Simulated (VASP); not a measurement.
# Cs2PdF6 (Fm-3m) in VASP: single point with LDA

Aim: the single point of Cs2PdF6 with LDA.

All numbers are computed with VASP 6.6.1; they aren't measurements. Logs are shortened: lines on timing, memory, paths and dates and some standing lists are left out, and cuts for length are marked.

## (1) The cell of the first run

It takes space group Fm-3m (No. 225, cubic). Conventional cell: a = 8.676 Å, b = 8.676 Å, c = 8.676 Å, α = 90.00°, β = 90.00°, γ = 90.00°. Cs (site symmetry -43m) has 12 F at 3.08 Å and 4 Pd at 3.76 Å within 4.1 Å. Within 2.5 Å of Pd (site symmetry m-3m) lie 6 F at 1.90 Å. Within 2.5 Å of F (site symmetry 4mm) lie 1 Pd at 1.90 Å.

## (2) Single point, LDA

Contents of INCAR:

```
  PREC = Accurate
  ENCUT = 520
  EDIFF = 1E-7
  ISMEAR = -1
  SIGMA = 0.01
  LREAL = F
  LASPH = T
  NELM = 100
  ALGO = Normal
  ISIF = 2
  LWAVE = F
  LCHARG = F
  NBANDS = 45
```

Contents of KPOINTS:

```
regular mesh
0
Gamma
  5 5 5
```

Contents of POSCAR:

```
Cs2PdF6
1.0
    0.0000000000      4.3380969313      4.3380969313
    4.3380969313      0.0000000000      4.3380969313
    4.3380969313      4.3380969313      0.0000000000
Cs Pd F
2 1 6
Direct
    0.2500000000      0.2500000000      0.2500000000
    0.7500000000      0.7500000000      0.7500000000
    0.0000000000      0.0000000000      0.0000000000
    0.2189605539      0.7810394461      0.2189605539
    0.2189605539      0.7810394461      0.7810394461
    0.7810394461      0.2189605539      0.2189605539
    0.7810394461      0.7810394461      0.2189605539
    0.2189605539      0.2189605539      0.7810394461
    0.7810394461      0.2189605539      0.7810394461
```

Potentials or basis: VASP PAW LDA potentials, release 64 (Cs_sv, Pd, F).

Launch:

```bash
> cat potpaw_LDA.64/Cs_sv/POTCAR potpaw_LDA.64/Pd/POTCAR potpaw_LDA.64/F/POTCAR > POTCAR
> mpirun -np 1 vasp_std > vasp.out
```

OUTCAR:

```text
PREC = Accurate
   ENCUT = 520
   EDIFF = 1E-7
   ISMEAR = -1
   LREAL = F
   LASPH = T
   NELM = 100
   ISIF = 2

 ion  position               nearest neighbor table
   1  0.250  0.250  0.250-
   2  0.750  0.750  0.750-
   3  0.000  0.000  0.000-   4 1.90   5 1.90   6 1.90   7 1.90   8 1.90   9 1.90
   4  0.219  0.781  0.219-   3 1.90
   5  0.219  0.781  0.781-   3 1.90
   6  0.781  0.219  0.219-   3 1.90
   7  0.781  0.781  0.219-   3 1.90
   8  0.219  0.219  0.781-   3 1.90
   9  0.781  0.219  0.781-   3 1.90

  LATTYP: Found a face centered cubic cell.
 ALAT       =     8.6761938626

  Lattice vectors:

 A1 = (   0.0000000000,   4.3380969313,   4.3380969313)
 A2 = (   4.3380969313,   0.0000000000,   4.3380969313)
 A3 = (   4.3380969313,   4.3380969313,   0.0000000000)

Analysis of symmetry for initial positions (statically):
=====================================================================
 Subroutine PRICEL returns:
 Original cell was already a primitive cell.

 Routine SETGRP: Setting up the symmetry group for a
 face centered cubic supercell.

 Subroutine GETGRP returns: Found 48 space group operations
 (whereof 48 operations were pure point group operations)
 out of a pool of 48 trial point group operations.

The static configuration has the point symmetry O_h .

Analysis of symmetry for dynamics (positions and initial velocities):
=====================================================================
 Subroutine PRICEL returns:
 Original cell was already a primitive cell.

 Routine SETGRP: Setting up the symmetry group for a
 face centered cubic supercell.

 Subroutine GETGRP returns: Found 48 space group operations
 (whereof 48 operations were pure point group operations)
 out of a pool of 48 trial point group operations.

The dynamic configuration has the point symmetry O_h .

 Subroutine INISYM returns: Found 48 space group operations
 (whereof 48 operations are pure point group operations),
 and found     1 'primitive' translations

----------------------------------------------------------------------------------------

                                     Primitive cell

  volume of cell :     163.2780

  direct lattice vectors                    reciprocal lattice vectors
     0.000000000  4.338096931  4.338096931    -0.115257913  0.115257913  0.115257913
     4.338096931  0.000000000  4.338096931     0.115257913 -0.115257913  0.115257913
     4.338096931  4.338096931  0.000000000     0.115257913  0.115257913 -0.115257913

  length of vectors
     6.134995515  6.134995515  6.134995515     0.199632562  0.199632562  0.199632562

  position of ions in fractional coordinates (direct lattice)
     0.250000000  0.250000000  0.250000000
     0.750000000  0.750000000  0.750000000
     0.000000000  0.000000000  0.000000000
     0.218960554  0.781039446  0.218960554
     0.218960554  0.781039446  0.781039446
     0.781039446  0.218960554  0.218960554
     0.781039446  0.781039446  0.218960554
     0.218960554  0.218960554  0.781039446
     0.781039446  0.218960554  0.781039446

  ion indices of the primitive-cell ions
   primitive index   ion index
                 1           1
                 2           2
                 3           3
                 4           4
                 5           5
                 6           6
                 7           7
                 8           8
                 9           9

----------------------------------------------------------------------------------------

 KPOINTS: regular mesh

Automatic generation of k-mesh.
 Grid dimensions read from file:
 generate k-points for:    5    5    5

 Generating k-lattice:

  Cartesian coordinates                     Fractional coordinates (reciprocal lattice)
    -0.023051583  0.023051583  0.023051583     0.200000000  0.000000000  0.000000000
     0.023051583 -0.023051583  0.023051583     0.000000000  0.200000000  0.000000000
     0.023051583  0.023051583 -0.023051583     0.000000000  0.000000000  0.200000000

  Length of vectors
     0.039926512  0.039926512  0.039926512

  Shift w.r.t. Gamma in fractional coordinates (k-lattice)
     0.000000000  0.000000000  0.000000000

 Subroutine IBZKPT returns following result:
 ===========================================

 Found     10 irreducible k-points:

 Following reciprocal coordinates:
            Coordinates               Weight
  0.000000  0.000000  0.000000      1.000000
  0.200000  0.000000  0.000000      8.000000
  0.400000  0.000000  0.000000      8.000000
  0.200000  0.200000  0.000000      6.000000
  0.400000  0.200000  0.000000     24.000000
 -0.400000  0.200000  0.000000     24.000000
 -0.200000  0.200000  0.000000     12.000000
  0.400000  0.400000  0.000000      6.000000
 -0.400000  0.400000  0.000000     12.000000
 -0.400000  0.400000  0.200000     24.000000
   k-points           NKPTS =     10   k-points in BZ     NKDIM =     10   number of bands    NBANDS=     45
   number of dos      NEDOS =    301   number of ions     NIONS =      9
   total plane-waves  NPLWV = 110592
   dimension x,y,z NGX =    48 NGY =   48 NGZ =   48
   dimension x,y,z NGXF=    96 NGYF=   96 NGZF=   96
   ions per type =               2   1   6
   NGX,Y,Z   is equivalent  to a cutoff of  13.01, 13.01, 13.01 a.u.
   NGXF,Y,Z  is equivalent  to a cutoff of  26.01, 26.01, 26.01 a.u.
 SYSTEM =  unknown system
   PREC   = accura    normal or accurate (medium, high low for compatibility)
   ISTART =      0    job   : 0-new  1-cont  2-samecut
   ICHARG =      2    charge: 1-file 2-atom 10-const
   ISPIN  =      1    spin polarized calculation?
   LNONCOLLINEAR =      F non collinear calculations
   LSORBIT =      F    spin-orbit coupling
   LASPH  =      T    aspherical Exc in radial PAW
   ENCUT  =  520.0 eV  38.22 Ry    6.18 a.u.  11.41 11.41 11.41*2*pi/ulx,y,z
   NELM   =    100;   NELMIN=  2; NELMDL= -5     # of ELM steps
   EDIFF  = 0.1E-06   stopping-criterion for ELM
   LREAL  =      F    real-space projection
   EDIFFG = 0.1E-05   stopping-criterion for IOM
   NSW    =      0    number of steps for IOM
   IBRION =     -1    ionic relax: 0-MD 1-quasi-New 2-CG
   NFREE  =      0    steps in history (QN), initial steepest desc. (CG)
   ISIF   =      2    stress and relaxation
   ISYM   =      2    0-nonsym 1-usesym 2-fastsym
   POTIM  = 0.5000    time-step for ionic-motion
   TEBEG  =    0.0;   TEEND  =   0.0 temperature during run
   PSTRESS=    0.0 pullay stress
   NELECT =      70.0000    total number of electrons
   NUPDOWN=      -1.0000    fix difference up-down
   EMIN   =  10.00;   EMAX   =-10.00  energy-range for DOS
   EFERMI =   0.00;   METHOD = LEGACY
   ISMEAR =    -1;   SIGMA  =   0.01  broadening in eV -4-tet -1-fermi 0-gaus
   EFERMI_NEDOS =   21; number of points for ismear=-14 and -15
   IALGO  =     38    algorithm
   IMIX   =      4    mixing-type and parameters
     AMIX     =   0.40;   BMIX     =  1.00
     AMIX_MAG =   1.60;   BMIX_MAG =  1.00
  volume/ion in A,a.u.               =      18.14       122.43
  Fermi-wavevector in a.u.,A,eV,Ry     =   1.234426  2.332726 20.732648  1.523807
  Thomas-Fermi vector in A             =   2.369116
   LORBIT       =      0    0 simple, 1 ext, 2 COOP (PROOUT), +10 PAW based schemes
   GGA     = CA    functional components
   LHFCALC =     F    Hartree Fock is set to
   AEXX    =    0.0000 exact exchange contribution
   IVDW    =     0    specifies the selected vdW correction
   LEPSILON=     F    determine dielectric tensor
   LRPA    =     F    only Hartree local field effects (RPA)
 non-spin polarized calculation
  energy-cutoff  :      520.00
  volume of cell :      163.28
 maximum number of plane-waves:      4477
 NGX is ok and might be reduce to    48
   NGX = 23   NGY = 23   NGZ = 23

 number of electron      69.9999947 magnetization

 Free energy of the ion-electron system (eV)
  ---------------------------------------------------
  ext. energy  EPLUGINS =         0.00000000
  ---------------------------------------------------
  free energy    TOTEN  =       -41.96455304 eV

  energy without entropy =      -41.96455304  energy(sigma->0) =      -41.96455304

 E-fermi :  -0.7819     XC(G=0):  -9.5705

 val. band max:       -1.0301450056   @ k =   0.0000   0.0000   0.0000
 cond. band min:       1.2274499446   @ k =   0.4000   0.4000   0.0000
 fundamental gap:      2.2575949503
 Fermi energy:        -0.7818985938

 k-point     1 :       0.0000    0.0000    0.0000
  band No.  band energies     occupation
      1     -22.3733      2.00000
      2     -21.8848      2.00000
      3     -21.8848      2.00000
      4     -21.7188      2.00000
      5     -21.7188      2.00000
      6     -21.7188      2.00000
[... 37 lines left out ...]
     44       9.8948      0.00000
     45       9.8948      0.00000

 k-point     2 :       0.2000    0.0000    0.0000
  band No.  band energies     occupation
      1     -22.3498      2.00000
      2     -21.8890      2.00000
      3     -21.8890      2.00000
      4     -21.7375      2.00000
      5     -21.7143      2.00000
      6     -21.7143      2.00000
[... 37 lines left out ...]
     44       9.7780      0.00000
     45       9.8103      0.00000

 k-point     3 :       0.4000    0.0000    0.0000
  band No.  band energies     occupation
      1     -22.3079      2.00000
      2     -21.8960      2.00000
      3     -21.8960      2.00000
      4     -21.7721      2.00000
      5     -21.7078      2.00000
      6     -21.7078      2.00000
[... 37 lines left out ...]
     44       9.3200      0.00000
     45       9.3200      0.00000

 k-point     4 :       0.2000    0.2000    0.0000
  band No.  band energies     occupation
      1     -22.3419      2.00000
      2     -21.8981      2.00000
      3     -21.8835      2.00000
      4     -21.7277      2.00000
      5     -21.7210      2.00000
      6     -21.7210      2.00000
[... 37 lines left out ...]
     44       9.5599      0.00000
     45       9.7653      0.00000

 k-point     5 :       0.4000    0.2000    0.0000
  band No.  band energies     occupation
      1     -22.3057      2.00000
      2     -21.9067      2.00000
      3     -21.8877      2.00000
      4     -21.7530      2.00000
      5     -21.7172      2.00000
      6     -21.7168      2.00000
[... 37 lines left out ...]
     44       8.9280      0.00000
     45       9.5207      0.00000

 k-point     6 :      -0.4000    0.2000    0.0000
  band No.  band energies     occupation
      1     -22.2905      2.00000
      2     -21.9050      2.00000
      3     -21.8958      2.00000
      4     -21.7628      2.00000
      5     -21.7226      2.00000
      6     -21.7088      2.00000
[... 37 lines left out ...]
     44       8.9179      0.00000
     45       9.2096      0.00000

 k-point     7 :      -0.2000    0.2000    0.0000
  band No.  band energies     occupation
      1     -22.3196      2.00000
      2     -21.8965      2.00000
      3     -21.8935      2.00000
      4     -21.7468      2.00000
      5     -21.7258      2.00000
      6     -21.7071      2.00000
[... 37 lines left out ...]
     44       9.3198      0.00000
     45       9.4809      0.00000

 k-point     8 :       0.4000    0.4000    0.0000
  band No.  band energies     occupation
      1     -22.2863      2.00000
      2     -21.9183      2.00000
      3     -21.8815      2.00000
      4     -21.7485      2.00000
      5     -21.7247      2.00000
      6     -21.7247      2.00000
[... 37 lines left out ...]
     44       9.3493      0.00000
     45       9.6126      0.00000

 k-point     9 :      -0.4000    0.4000    0.0000
  band No.  band energies     occupation
      1     -22.2765      2.00000
      2     -21.9179      2.00000
      3     -21.8868      2.00000
      4     -21.7479      2.00000
      5     -21.7344      2.00000
      6     -21.7190      2.00000
[... 37 lines left out ...]
     44       9.6449      0.00000
     45       9.8801      0.00000

 k-point    10 :      -0.4000    0.4000    0.2000
  band No.  band energies     occupation
      1     -22.2821      2.00000
      2     -21.9130      2.00000
      3     -21.8908      2.00000
      4     -21.7471      2.00000
      5     -21.7337      2.00000
      6     -21.7169      2.00000
[... 37 lines left out ...]
     44       9.2756      0.00000
     45       9.6977      0.00000

------------------------ aborting loop because EDIFF is reached ----------------------------------------

  FORCE on cell =-STRESS in cart. coord.  units (eV):
  Direction    XX          YY          ZZ          XY          YZ          ZX
  --------------------------------------------------------------------------------------
  -------------------------------------------------------------------------------------
  Total        0.1608877      0.1608877      0.1608877      0.0000000      0.0000000      0.0000000
  in kB        1.5787224      1.5787224      1.5787224      0.0000000      0.0000000      0.0000000
  external PRESSURE =       1.5787224 kB  Pullay stress =       0.0000000 kB

 VOLUME and BASIS-vectors are now :
 -----------------------------------------------------------------------------
  energy-cutoff  :      520.00
  volume of cell :      163.28
      direct lattice vectors                 reciprocal lattice vectors
     0.000000000  4.338096931  4.338096931    -0.115257913  0.115257913  0.115257913
     4.338096931  0.000000000  4.338096931     0.115257913 -0.115257913  0.115257913
     4.338096931  4.338096931  0.000000000     0.115257913  0.115257913 -0.115257913

 POSITION                                       TOTAL-FORCE (eV/Angst)
 -----------------------------------------------------------------------------------
      2.16905      2.16905      2.16905         0.000000     -0.000000     -0.000000
      6.50715      6.50715      6.50715         0.000000     -0.000000     -0.000000
      0.00000      0.00000      0.00000         0.000000     -0.000000     -0.000000
      4.33810      1.89974      4.33810         0.000000      0.089613     -0.000000
      6.77645      4.33810      4.33810        -0.089613     -0.000000     -0.000000
      1.89974      4.33810      4.33810         0.089613     -0.000000     -0.000000
      4.33810      4.33810      6.77645         0.000000     -0.000000     -0.089613
      4.33810      4.33810      1.89974         0.000000     -0.000000      0.089613
      4.33810      6.77645      4.33810         0.000000     -0.089613     -0.000000
 -----------------------------------------------------------------------------------
    total drift:                                0.000000      0.000000      0.000000

  FREE ENERGIE OF THE ION-ELECTRON SYSTEM (eV)
  ---------------------------------------------------
  free  energy   TOTEN  =       -41.9645530404 eV

  energy  without entropy=      -41.9645530404  energy(sigma->0) =      -41.96455304
```

It took 62 s on 1 thread of Intel Xeon Platinum 8375C at 2.90GHz (Ice Lake), shared host; peak memory 0.28 GiB.

What came out:

| Item | Value |
| --- | --- |
| Free energy | -41.9646 eV |
| Pressure | 0.2 GPa |
| Largest force | 0.090 eV/Å |
| Band gap on the k mesh | 2.26 eV (least direct gap 2.37 eV) |

Forces in eV/Å, atoms in the order of the input:
```
Cs   0.000  0.000  0.000
Cs   0.000  0.000  0.000
Pd   0.000  0.000  0.000
F    0.000  0.090  0.000
F   -0.090  0.000  0.000
F    0.090  0.000  0.000
F    0.000  0.000 -0.090
F    0.000  0.000  0.090
F    0.000 -0.090  0.000
```

Levels at points of the mesh, in eV from the valence-band top:
| k point | band 33 | band 34 | band 35 | band 36 | band 37 | band 38 |
| --- | --- | --- | --- | --- | --- | --- |
| (0.00, 0.00, 0.00) | 0.00 | 0.00 | 0.00 | 2.55 | 2.55 | 6.48 |

Caveat: spin-orbit coupling is left out, which moves the levels of the heavy elements; an odd mesh through Γ misses points on the zone boundary, where band edges can lie.
